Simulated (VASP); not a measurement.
# ReOs (P-6m2) in VASP: notebook, part 2 of 2

VASP 6.6.1. The steps go on from the part before.

## (4) Single point, r2SCAN (biaxial strain in the a-b plane: +1.0 %, then relaxed in part)

POSCAR

```
ReOs
1.0
    2.7807560965      0.0000000000      0.0000000000
   -1.3903780483      2.4082054213      0.0000000000
    0.0000000000      0.0000000000      4.3386793736
Re Os
1 1
Direct
    0.6666666667      0.3333333333      0.5000000000
    0.0000000000      0.0000000000      0.0000000000
```

INCAR.step1

```
SYSTEM = ReOs
PREC = Accurate ; ENCUT = 520
ISMEAR = 0 ; SIGMA = 0.1
LREAL = .FALSE. ; LASPH = .TRUE.
NELM = 60 ; NBANDS = 14
GGA = PE ; ALGO = Normal
EDIFF = 1E-4 ; LWAVE = .TRUE.
LCHARG = .FALSE.
```

INCAR.step2

```
SYSTEM = ReOs
PREC = Accurate ; ENCUT = 520
EDIFF = 1E-6 ; ISMEAR = 0
SIGMA = 0.1 ; LREAL = .FALSE.
LASPH = .TRUE. ; NELM = 60
ALGO = Normal ; ISIF = 2
LWAVE = .FALSE. ; LCHARG = .FALSE.
METAGGA = R2SCAN ; LMIXTAU = .TRUE.
NBANDS = 14 ; ISTART = 1
```

KPOINTS

```
Automatic mesh
0
G
  18 18 10
  0 0 0
```

Potentials or basis: VASP PAW PBE potentials, release 64 (Re, Os).

Launch:

```
$ cat potpaw_PBE.64/Re/POTCAR potpaw_PBE.64/Os/POTCAR > POTCAR
$ cp INCAR.step1 INCAR
$ mpirun -np 1 vasp_std > vasp.out
$ cp INCAR.step2 INCAR
$ mpirun -np 1 vasp_std > vasp.out
```

OUTCAR:

```text
SYSTEM = ReOs
   PREC = Accurate
   ENCUT = 520
   EDIFF = 1E-6
   ISMEAR = 0
   LREAL = .FALSE.
   LASPH = .TRUE.
   NELM = 60
   ISIF = 2
   METAGGA = R2SCAN
   ISTART = 1

 ion  position               nearest neighbor table
   1  0.667  0.333  0.500-   2 2.70   2 2.70   2 2.70   2 2.70   2 2.70   2 2.70
   2  0.000  0.000  0.000-   1 2.70   1 2.70   1 2.70   1 2.70   1 2.70   1 2.70

  LATTYP: Found a hexagonal cell.
 ALAT       =     2.7807560965
 C/A-ratio  =     1.5602516809

  Lattice vectors:

[... 596 lines left out ...]
------------------------ aborting loop because EDIFF is reached ----------------------------------------

  FORCE on cell =-STRESS in cart. coord.  units (eV):
  Direction    XX          YY          ZZ          XY          YZ          ZX
  --------------------------------------------------------------------------------------
  -------------------------------------------------------------------------------------
  Total       -1.3623474     -1.3623474      0.0438784      0.0000000      0.0000000      0.0000000
  in kB      -75.1249938    -75.1249938      2.4196239      0.0000000      0.0000000      0.0000000
  external PRESSURE =     -49.2767879 kB  Pullay stress =       0.0000000 kB

 VOLUME and BASIS-vectors are now :
 -----------------------------------------------------------------------------
  energy-cutoff  :      520.00
  volume of cell :       29.05
      direct lattice vectors                 reciprocal lattice vectors
     2.780756097  0.000000000  0.000000000     0.359614423  0.207623484  0.000000000
    -1.390378048  2.408205421  0.000000000     0.000000000  0.415246968  0.000000000
     0.000000000  0.000000000  4.338679374     0.000000000  0.000000000  0.230484881

 POSITION                                       TOTAL-FORCE (eV/Angst)
 -----------------------------------------------------------------------------------
      1.39038      0.80274      2.16934         0.000000     -0.000000      0.000000
      0.00000      0.00000      0.00000        -0.000000      0.000000      0.000000
 -----------------------------------------------------------------------------------
    total drift:                                0.000000     -0.000000      0.000000

  FREE ENERGIE OF THE ION-ELECTRON SYSTEM (eV)
  ---------------------------------------------------
  free  energy   TOTEN  =      -105.6246660937 eV

  energy  without entropy=     -105.6179008007  energy(sigma->0) =     -105.62128345
```

OUTCAR.step1:

```text
SYSTEM = ReOs
   PREC = Accurate
   ENCUT = 520
   ISMEAR = 0
   LREAL = .FALSE.
   LASPH = .TRUE.
[... 631 lines left out ...]
      1.39038      0.80274      2.16934         0.000000     -0.000000      0.000000
      0.00000      0.00000      0.00000        -0.000000      0.000000      0.000000
 -----------------------------------------------------------------------------------
    total drift:                               -0.000000      0.000000      0.000000

  FREE ENERGIE OF THE ION-ELECTRON SYSTEM (eV)
  ---------------------------------------------------
  free  energy   TOTEN  =       -23.8356538301 eV

  energy  without entropy=      -23.8283167684  energy(sigma->0) =      -23.83198530
```

OSZICAR.step1:

```text
N       E                     dE             d eps       ncg     rms          rms(c)
DAV:   1     0.524031377367E+02    0.52403E+02   -0.69671E+03  9834   0.117E+03
DAV:   2    -0.232598361750E+02   -0.75663E+02   -0.65285E+02  9432   0.311E+02
DAV:   3    -0.252812789513E+02   -0.20214E+01   -0.19711E+01  9392   0.474E+01
DAV:   4    -0.252994029227E+02   -0.18124E-01   -0.18082E-01  8534   0.376E+00
DAV:   5    -0.252997013694E+02   -0.29845E-03   -0.29840E-03  8976   0.404E-01    0.338E+01
DAV:   6    -0.242243875982E+02    0.10753E+01   -0.11746E+00 10740   0.131E+01    0.146E+01
DAV:   7    -0.241756582402E+02    0.48729E-01   -0.16871E+00 11836   0.406E+01    0.538E+00
DAV:   8    -0.238416425948E+02    0.33402E+00   -0.78957E-01 11896   0.217E+01    0.786E-01
DAV:   9    -0.238360890232E+02    0.55536E-02   -0.36179E-02  9676   0.198E+00    0.346E-01
DAV:  10    -0.238357333083E+02    0.35571E-03   -0.57903E-04  9030   0.576E-01    0.140E-01
DAV:  11    -0.238356538301E+02    0.79478E-04   -0.27084E-04  6090   0.444E-01
   1 F= -.23835654E+02 E0= -.23831985E+02  d E =-.733706E-02
```

Wall time 15 min (1 thread of Oxide Virtual Turin-like, shared host); peak memory 0.21 GiB.

Results:

| Property | Result |
| --- | --- |
| Free energy | -105.6247 eV |
| Pressure | -4.9 GPa |
| Band gap on the k mesh | zero (an odd number of electrons rules out a gap without spin polarisation) |

Caveat: the cell differs from its parent crystal (biaxial strain in the a-b plane: +1.0 %, then relaxed in part); the stress differs along the axes, from -8 to 0 GPa; the PAW data sets were made with another functional, which shifts forces and pressure a little; spin-orbit coupling is left out, which moves the levels of the heavy elements.

## (5) Overview

```tsv
cell	gap on the mesh (eV)	pressure (GPa)
a = 2.726, b = 2.726, c = 4.390 Å, angles 90.0, 90.0, 120.0°, 2 atoms	none	6.4
a = 2.753, b = 2.753, c = 4.364 Å, angles 90.0, 90.0, 120.0°, 2 atoms	none	0.4
a = 2.781, b = 2.781, c = 4.339 Å, angles 90.0, 90.0, 120.0°, 2 atoms	none	-4.9
```

Alike in all rows: task single point; level r2SCAN; potentials or basis VASP PAW PBE potentials, release 64 (Re, Os); no spin polarisation; k mesh 18 × 18 × 10; cutoff (eV) 520; smearing gaussian 0.1 eV.

Caveats: the PAW data sets were made with another functional, which shifts forces and pressure a little; spin-orbit coupling is left out, which moves the levels of the heavy elements; the stress differs along the axes, from 1 to 9 GPa (at least some runs); the stress differs along the axes, from -8 to 0 GPa (at least some runs).

Absolute energies hang on the potentials; compare differences alone.
